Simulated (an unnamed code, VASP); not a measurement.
# CaS (Oldhamite): VASP beside the unnamed code

One calculation is typed for both programs; each brings its own data sets and cutoff. How far apart do they land?

Program: the unnamed code. Level of theory: plane waves, with VASP 6.6.1 beside it; relaxation of cell and atoms at PBE and single point at PBE. Results are calculated unless marked as measured.

The database entry behind the starting cell differs from later determinations by our own check (0.1 to 0.3 % short, probably kX units), so it need not match the best structure at ambient conditions.

## (1) Starting point

The structure is cubic, space group Fm-3m (No. 225). Conventional cell: a = 5.686 Å, b = 5.686 Å, c = 5.686 Å, α = 90.00°, β = 90.00°, γ = 90.00°. Nearest to Ca lie 6 S at 2.84 Å. S has 6 Ca at 2.84 Å nearest. Farther neighbours and most contacts between anions are not listed.

## (2) VASP: relaxation of cell and atoms, PBE

The relaxed volume is the usual yardstick between codes: its relative difference is about their pressure difference at one cell divided by the bulk modulus.

Lines of VASP's logs that name or quote its potential files are left out.

The input, INCAR:

```
SYSTEM = CaS
PREC = Accurate
ENCUT = 350
EDIFF = 1E-06
NELM = 120
ISMEAR = 0
SIGMA = 0.1
LREAL = .FALSE.
ALGO = Normal
GGA = PE
NBANDS = 13
LORBIT = 11
LWAVE = .FALSE.
LCHARG = .FALSE.
KPAR = 3
IBRION = 2
NSW = 40
ISIF = 3
EDIFFG = -0.02
POTIM = 0.4
```

The input, POSCAR:

```
CaS
1.0
    0.0000000000      2.8430000000      2.8430000000
    2.8430000000      0.0000000000      2.8430000000
    2.8430000000      2.8430000000      0.0000000000
Ca S
1 1
Direct
    0.0000000000      0.0000000000      0.0000000000
    0.5000000000      0.5000000000      0.5000000000
```

The input, KPOINTS:

```
Automatic mesh
0
Gamma
6 6 6
0 0 0
```

Potentials, in the order of the species: Ca_pv and S (PBE family, release 64).

The run is started by

```sh
> mpirun -np 3 vasp_std
```

Numbers of over 12 decimals in the logs are rounded to 6 here.

Output:

```text
[banner, memory and clock lines left out]
running    3 mpi-ranks, on    1 nodes
 distrk:  each k-point on    1 cores,    3 groups
 distr:  one band on    1 cores,    1 groups

 POSCAR found type information on POSCAR CaS
 POSCAR found :  2 types and       2 ions
 LDA part: xc-table for (Slater+PW92), standard interpolation
 POSCAR, INCAR and KPOINTS ok, starting setup
 FFT: planning ... GRIDC
 FFT: planning ... GRID_SOFT
 FFT: planning ... GRID
 WAVECAR not read
 entering main loop
       N       E                     dE             d eps       ncg     rms          rms(c)
DAV:   1     0.787454575085E+02    0.78745E+02   -0.41959E+03   436   0.118E+03
DAV:   2    -0.884218261234E+00   -0.79630E+02   -0.76102E+02   416   0.263E+02
DAV:   3    -0.101378143550E+02   -0.92536E+01   -0.90932E+01   546   0.774E+01
DAV:   4    -0.105738804245E+02   -0.43607E+00   -0.43501E+00   547   0.165E+01
DAV:   5    -0.105875363202E+02   -0.13656E-01   -0.13654E-01   651   0.250E+00    0.380E+00
DAV:   6    -0.103579541659E+02    0.22958E+00   -0.57372E-01   625   0.485E+00    0.318E+00
DAV:   7    -0.103641221042E+02   -0.61679E-02   -0.84891E-02   521   0.213E+00    0.168E+00
DAV:   8    -0.103750909611E+02   -0.10969E-01   -0.12285E-02   496   0.177E+00    0.119E-01
DAV:   9    -0.103757598709E+02   -0.66891E-03   -0.96305E-04   608   0.344E-01    0.165E-01
DAV:  10    -0.103758683717E+02   -0.10850E-03   -0.12894E-04   574   0.161E-01    0.642E-02
DAV:  11    -0.103759026098E+02   -0.34238E-04   -0.72509E-05   449   0.846E-02    0.292E-02
DAV:  12    -0.103759039392E+02   -0.13294E-05   -0.40754E-06   668   0.199E-02    0.447E-03
DAV:  13    -0.103759042863E+02   -0.34717E-06   -0.41624E-07   283   0.462E-03
   1 F= -.10375904E+02 E0= -.10375904E+02  d E =-.103759E+02
 curvature:   0.00 expect dE= 0.000E+00 dE for cont linesearch  0.000E+00
 trial: gam= 0.00000 g(F)=  0.446E-63 g(S)=  0.276E-02 ort = 0.000E+00 (trialstep = 0.100E+01)
 search vector abs. value=  0.276E-02
 bond charge predicted
       N       E                     dE             d eps       ncg     rms          rms(c)
DAV:   1    -0.103856475400E+02   -0.97436E-02   -0.23525E-01   451   0.825E+00    0.536E-01
DAV:   2    -0.103792089374E+02    0.64386E-02   -0.14282E-02   517   0.126E+00    0.274E-01
DAV:   3    -0.103774318941E+02    0.17770E-02   -0.53114E-03   532   0.930E-01    0.134E-01
DAV:   4    -0.103773737415E+02    0.58153E-04   -0.15464E-04   651   0.129E-01    0.103E-01
DAV:   5    -0.103773384833E+02    0.35258E-04   -0.29158E-05   641   0.999E-02    0.322E-02
DAV:   6    -0.103773346127E+02    0.38706E-05   -0.90399E-06   616   0.274E-02    0.706E-03
DAV:   7    -0.103773348140E+02   -0.20130E-06   -0.23070E-07   263   0.476E-03
   2 F= -.10377335E+02 E0= -.10377335E+02  d E =-.143053E-02
 trial-energy change:   -0.001431  1 .order   -0.001444   -0.002764   -0.000124
 step:   1.0487(harm=  1.0471)  dis= 0.00000  next Energy=   -10.377338 (dE=-0.143E-02)
 reached required accuracy - stopping structural energy minimisation
```

OUTCAR, selected parts (step 2):

```text
ion  position               nearest neighbor table
   1  0.000  0.000  0.000-   2 2.84   2 2.84   2 2.84   2 2.84   2 2.84   2 2.84
   2  0.500  0.500  0.500-   1 2.84   1 2.84   1 2.84   1 2.84   1 2.84   1 2.84

  LATTYP: Found a face centered cubic cell.
 ALAT       =     5.6860000000

 Subroutine GETGRP returns: Found 48 space group operations
 (whereof 48 operations were pure point group operations)

The static configuration has the point symmetry O_h .

 Found     16 irreducible k-points:

   k-points           NKPTS =     16   k-points in BZ     NKDIM =     16   number of bands    NBANDS=     13

   dimension x,y,z NGX =    28 NGY =   28 NGZ =   28
   dimension x,y,z NGXF=    56 NGYF=   56 NGZF=   56

   ENCUT  =  350.0 eV  25.72 Ry    5.07 a.u.   6.13  6.13  6.13*2*pi/ulx,y,z

   NELECT =      14.0000    total number of electrons

 k-points in reciprocal lattice and weights: Automatic mesh
   0.00000000  0.00000000  0.00000000       0.005
   0.16666667  0.00000000  0.00000000       0.037
   0.33333333  0.00000000  0.00000000       0.037
   0.50000000  0.00000000  0.00000000       0.019
   0.16666667  0.16666667  0.00000000       0.028
   0.33333333  0.16666667  0.00000000       0.111
   0.50000000  0.16666667  0.00000000       0.111
  -0.33333333  0.16666667  0.00000000       0.111
  -0.16666667  0.16666667  0.00000000       0.056
[...]
-0.33333333  0.33333333  0.16666667       0.111
  -0.33333333  0.50000000  0.16666667       0.056

 average (electrostatic) potential at core
       1 -46.2935       2 -86.6352

 E-fermi :   3.2872

 k-point     1 :       0.0000    0.0000    0.0000
  band No.  band energies     occupation
    ...
      3     -17.3146      2.00000
      4      -8.4319      2.00000
      5       2.8759      2.00000
      6       2.8759      2.00000
      7       2.8759      2.00000
      8       6.9736      0.00000
      9       7.0442      0.00000
     10       7.0442      0.00000
     11       7.0442      0.00000
     12       7.6368      0.00000
    ...

 k-point     2 :       0.1667    0.0000    0.0000
  band No.  band energies     occupation
    ...
      3     -17.3178      2.00000
      4      -8.2494      2.00000
      5       1.8401      2.00000
      6       2.5160      2.00000
      7       2.5160      2.00000
      8       7.0450      0.00000
      9       7.4296      0.00000
     10       7.4296      0.00000
     11       8.2040      0.00000
     12       8.3263      0.00000
    ...

 k-point     3 :       0.3333    0.0000    0.0000
  band No.  band energies     occupation
    ...
      3     -17.3242      2.00000
      4      -7.8540      2.00000
      5       0.4066      2.00000
      6       1.9647      2.00000
      7       1.9647      2.00000
      8       7.4026      0.00000
      9       8.3484      0.00000
     10       8.3484      0.00000
     11       9.5004      0.00000
     12       9.8166      0.00000
    ...

  Total        0.0098365      0.0098365      0.0098365     -0.0000000      0.0000000     -0.0000000
  in kB        0.3386149      0.3386149      0.3386149     -0.0000000      0.0000000     -0.0000000
  external PRESSURE =       0.3386149 kB  Pullay stress =       0.0000000 kB

  energy-cutoff  :      350.00
  volume of cell :       46.54
      direct lattice vectors                 reciprocal lattice vectors
     0.000000000  2.854988327  2.854988327    -0.175132065  0.175132065  0.175132065
     2.854988327  0.000000000  2.854988327     0.175132065 -0.175132065  0.175132065
     2.854988327  2.854988327  0.000000000     0.175132065  0.175132065 -0.175132065

 POSITION                                       TOTAL-FORCE (eV/Angst)
 -----------------------------------------------------------------------------------
      2.85499      5.70998      2.85499         0.000000     -0.000000     -0.000000
      2.85499      2.85499      2.85499        -0.000000      0.000000      0.000000
 -----------------------------------------------------------------------------------
    total drift:                                0.000000      0.000000      0.000000

  FREE ENERGIE OF THE ION-ELECTRON SYSTEM (eV)
  ---------------------------------------------------
  free  energy   TOTEN  =       -10.3773348140 eV

  energy  without entropy=      -10.3773348140  energy(sigma->0) =      -10.37733481

 reached required accuracy - stopping structural energy minimisation

 total charge
# of ion       s       p       d       tot
------------------------------------------
    1        0.192   6.176   0.485   6.853
    2        1.313   2.471   0.000   3.785
--------------------------------------------------
tot          1.505   8.647   0.485  10.637

[... 3 further parts left out ...]
```

CONTCAR:

```
CaS
   1.00000000000000
     0.0000000000000000    2.8549883268681624    2.8549883268681624
     2.8549883268681624    0.0000000000000000    2.8549883268681624
     2.8549883268681624    2.8549883268681624    0.0000000000000000
  Ca              S
     1     1
Direct
     1.0000000000000000    0.0000000000000000    1.0000000000000000
     0.5000000000000000    0.5000000000000000    0.5000000000000000
```

## (3) the unnamed code: relaxation of cell and atoms, PBE

The unnamed code runs on its default PAW (the set named soft_2) files.

The same cell, functional, mesh and smearing now go to the unnamed code, which takes its cutoff from its data sets.

The input, input.yaml:

```yaml
crystal:
  lattice:
    - [0.0, 2.843, 2.843]
    - [2.843, 0.0, 2.843]
    - [2.843, 2.843, 0.0]
  atoms:
    - { symbol: Ca, position: [0.0, 0.0, 0.0] }
    - { symbol: S, position: [0.5, 0.5, 0.5] }
hamiltonian:
  xc: pbe
  pseudopotentials: { kind: paw }
kpoints:
  mp_grid: { grid: [6, 6, 6] }
scf:
  occupations: { method: gaussian, width: 0.1 }
relax:
  f_tol: 0.01
  max_steps: 60
  cell: { stress_tol: 0.05 }
output:
  forces: true
  stress: true
  write_density: true
  write_potential: true
  elf: true
  volumetric_format: npy
```

The run is started by

```sh
> dft run input.yaml --threads 4 --pin off --max-ram 9216MiB --backend cpu --events-out ev --progress --plain --runs-dir out
```

Output:

```text
Engine: dft, x86_64-unknown-linux-gnu
Pseudopotentials: kind: paw
Pseudopotential: Ca, paw, valence charge 10, recommended cutoff 420 eV (normal), Ca.paw
Pseudopotential: S, paw, valence charge 6, recommended cutoff 420 eV (normal), S.paw
Functional definition: PBE
  parameter kappa = 0.804
  parameter beta = 0.066725
  exchange = pbe_x(kappa = kappa, mu = beta*pi^2/3)
  correlation = pbe_c(beta = beta)
Crystal: 2 atoms, lattice volume = 45.958 Å³
Basis set: ecut = 420 eV, 893 PW (Γ), exchange–correlation on 54×54×54 points (8 copies of the dense FFT grid, shifted against one another)
Bands: 12, of which v1, the nominal top of the filled ones, is band 8 counted from 1 (7 counted from 0)
Symmetry: 48 space group operations
Space group: Fm-3m (ITA 225), of the structure as read, at distance tolerance 3.6e-5 Å
k-points: 16 of 216
Non-local potential: Ca, projectors of the file, l = 0: 3, l = 1: 2, l = 2: 2
Non-local potential: S, projectors of the file, l = 0: 2, l = 1: 2, l = 2: 2
PAW form: soft (Blöchl's): semilocal exchange-correlation on the pseudo side does not see the compensation charge
PAW one-centre angular grid: Ca, 110 points (default); XC on 64 Gauss nodes
PAW one-centre angular grid: S, 110 points (default); XC on 64 Gauss nodes
Initial density: superposition of atomic densities (neutral atoms: chi_scale 0, normalization atom), corrected by the library's trained network
Initial wavefunctions: pseudopotential atomic-orbital guess
Functional: x = pbe(κ = 0.804, μ = 0.219515), c = pbe(β = 0.066725)
SCF iter   1: F=—  HF=-2723.259971 eV  |F-HF|=—  |Δ(HF+E_count)|=         —  Δρ=3.59e-4  dr2=3.63e-5  ethr=1.77e-3  ⟨swp⟩=6.7  Hψ=1305  notcnv=0
preconditioner: auto → none  [insulator: Δε(μ)=2.346 eV  Ē_g=16.334 eV  σ=0.100 eV  W_gap=1.00  n_scr=14 (ndim 8)  ℏωp=20.5 eV  f_vac=0.000  D(μ)=0.00/eV (n_scr^D=0)  ε∞_Penn≈2.6]
SCF iter   2: F=—  HF=-2723.260023 eV  |F-HF|=—  |Δ(HF+E_count)|=   5.22e-5  Δρ=3.05e-4  dr2=6.73e-5  ethr=2.27e-7  ⟨swp⟩=3.0  Hψ=494  notcnv=0
SCF iter   3: F=—  HF=-2723.260019 eV  |F-HF|=—  |Δ(HF+E_count)|=   4.32e-6  Δρ=9.96e-5  dr2=2.41e-6  ethr=2.27e-7  ⟨swp⟩=2.9  Hψ=309  notcnv=0
SCF iter   4: F=—  HF=-2723.260033 eV  |F-HF|=—  |Δ(HF+E_count)|=   1.38e-5  Δρ=3.96e-5  dr2=5.19e-7  ethr=1.51e-8  ⟨swp⟩=2.0  Hψ=307  notcnv=0
SCF iter   5: F=—  HF=-2723.260035 eV  |F-HF|=—  |Δ(HF+E_count)|=   1.64e-6  Δρ=1.51e-5  dr2=1.49e-7  ethr=3.25e-9  ⟨swp⟩=2.4  Hψ=278  notcnv=0
SCF iter   6: F=-2723.260035 eV  HF=-2723.260035 eV  |F-HF|=1.50e-8  |Δ(HF+E_count)|=   1.73e-8  Δρ=5.02e-6  dr2=1.90e-8  ethr=6.25e-10  ⟨swp⟩=8.3  Hψ=982  notcnv=0
SCF 1 converged in 6 iterations: F = -2723.260035 eV  dr2 = 1.90e-8
  greatest PAW one-centre occupation: 0.995 electrons in one spin orbital (limit 2), on the Ca atom at site 0 (counted from 0), in its partial waves of l = 0
relax step   1: F+E_penalty+E_count = -2723.26003454 eV  Δ(F+E_penalty+E_count) = +0.000e0 eV  max|allowed force component| = 3.188e-30 eV/Å  Δτ_max = 0.0000 Å  P = +0.802 GPa  Ω = 45.958 Å³  (6 SCF iters, dr2 threshold 1.00e-7 eV, accepted)
[...]
relax step   2: F+E_penalty+E_count = -2723.26112252 eV  Δ(F+E_penalty+E_count) = -1.088e-3 eV  max|allowed force component| = 1.249e-30 eV/Å  Δτ_max = 0.0000 Å  P = -0.413 GPa  Ω = 46.935 Å³  energy of the carried Pulay correction = -3.281e-5 eV  (5 SCF iters, dr2 threshold 2.00e-7 eV, accepted)
[...]
relax step   3: F+E_penalty+E_count = -2723.26157888 eV  Δ(F+E_penalty+E_count) = -4.564e-4 eV  max|allowed force component| = 1.475e-30 eV/Å  Δτ_max = 0.0000 Å  P = -0.009 GPa  Ω = 46.598 Å³  energy of the carried Pulay correction = -2.159e-5 eV  (4 SCF iters, dr2 threshold 2.00e-7 eV, accepted)
[...]
relax step   4: F+E_penalty+E_count = -2723.26160344 eV  Δ(F+E_penalty+E_count) = -2.456e-5 eV  max|allowed force component| = 2.465e-30 eV/Å  Δτ_max = 0.0000 Å  P = -0.009 GPa  Ω = 46.598 Å³  stress off target by 8.72e-3 GPa  SCF on the basis re-selected at this cell (its energy is not comparable with the rows above)  (5 SCF iters)
basis re-selected at this cell: Δ(F+E_penalty+E_count) = -2.456e-5 eV, ΔP = -0.000 GPa vs the last step (what re-selecting the basis moved, of the pressure what is left beyond the Pulay correction that the steps carried, after the strain that the cell walked since its last selection, with what the two solves' SCF thresholds leave and, on support functions, any second-order correction that the steps lacked; it is no m [...]
SCF converged after 5 iterations
Free energy (F): -2723.261603 eV
Harris-Foulkes:  -2723.261603 eV  (|F-HF|=4.55e-13)
Internal energy: -2723.261603 eV  (E = F + TS)
E sigma→0 (E₀):  -2723.261603 eV
Fermi energy:    7.066810 eV
--- Per-component energies (eV) ---
  E_band       = -136.230072
  E_kinetic    = 386.287454
  E_local      = -827.706571  (includes V_loc(G=0)·N_el)
  E_nonlocal   = 91.642806
  E_hartree    = 271.855510
  E_xc         = -235.947239
  E_vxc        = -260.720042  (∫ρ·V_xc dr)
  E_paw        = -1458.653467  (= ΣΔE_a)
  E_vpaw       = -69.444772  (= ΣTr[D̂ρ^β])
  E_aug_tail   = -0.000004  (compensation charges beyond the density's cutoff)
  E_ewald      = -950.740093
  E_smearing   = -0.000000  (= −TS)
  E_closure    = -0.000000  (closes the sum)
  Σ components = -2723.261603   (vs F -2723.261603, Δ=0.00e0)
--- Forces (eV/Å), atoms counted from 1 ---
  atom   1  Ca    -0.00000000     0.00000000    -0.00000000
  atom   2  S      0.00000000    -0.00000000    -0.00000000
  max |Σ_I F_I| component: 3.22e-30 eV/Å
--- Stress (GPa, compression-positive) ---
       -0.008720      -0.000000      -0.000000
       -0.000000      -0.008720      -0.000000
       -0.000000      -0.000000      -0.008720
  P = ⅓ Tr σ = -0.0087 GPa (-0.087 kbar)
--- Band table (eV; the first three rows and the last of 16) ---
  k-point 0: bands = [... 4 lower, -5.4140, 5.8760, 5.8760, 5.8760, 9.9733, 10.0402, 10.0402, 10.0402]
  k-point 1: bands = [... 4 lower, -5.2335, 4.8441, 5.5175, 5.5175, 10.0420, 10.4229, 10.4229, 11.2007]
  k-point 2: bands = [... 4 lower, -4.8425, 3.4159, 4.9680, 4.9680, 10.3997, 11.3370, 11.3370, 12.4932]
  k-point 15: bands = [... 4 lower, -4.7183, 3.8371, 4.4880, 4.5135, 9.5517, 11.7433, 11.7548, 12.3562]
--- Relaxed structure (3 steps of the walk, 3 accepted, 1 SCFs on fresh bases) ---
  F+E_penalty+E_count = -2723.26160344 eV   max|allowed force component| = 2.465e-30 eV/Å   (the final SCF, on the basis selected at the relaxed cell)
  cell:  # Å, volume = 46.5981 Å³
    - [0, 2.856139, 2.856139]
    - [2.856139, 0, 2.856139]
    - [2.856139, 2.856139, 0]
  atoms:
    - { symbol: Ca, position: [0, 0, 0] }
    - { symbol: S, position: [0.5, 0.5, 0.5] }
```

Wall time 2.6 s (4 threads of AMD EPYC 9R14 (Zen 4), shared host); peak memory 0.34 GiB; 4.4 s of CPU time.

## (4) Differences

Known differences besides the PAW data sets themselves: both relaxations stop at a tolerance, which leaves soft axes loose, and VASP keeps its plane-wave basis; the data sets hold 16 valence electrons in the unnamed code (default PAW (the set named soft_2) files) and 14 in VASP; the cutoff is 420 eV in the unnamed code and 350 eV in VASP; VASP leaves aspherical gradient terms in its spheres out (LASPH is not set), the unnamed code keeps them; the unnamed code adds a Pulay correction to the stress that steers its cell, VASP none. Total energies have different zeros and are not compared.

Both answers:

```
                                         quantity  unnamed  VASP  difference
                                      volume (Å³)   46.60  46.54     +0.12 %
edge a after relaxation, in the typed setting (Å)   4.039  4.038     +0.04 %
```

The walks stopped with -0.01 GPa left in the unnamed code and 0.03 GPa in VASP; each walk ends within a tolerance, so the volume difference is uncertain by about these residues over the bulk modulus, most in soft cells.

(Continued in part 2 of 2.)

[Lines on the potential files, build, host, timing and source positions are cut from VASP's logs without a mark.]

[Logs are printed without paths, hosts, clocks, repeated set-up lines and the standing remarks that a program may print on its own settings, such as how far it seeks lower states.]

[Hosts, paths, dates, database ids (printed as entryN), source tags and the programs' standing remarks are cut or masked in the printed files.]
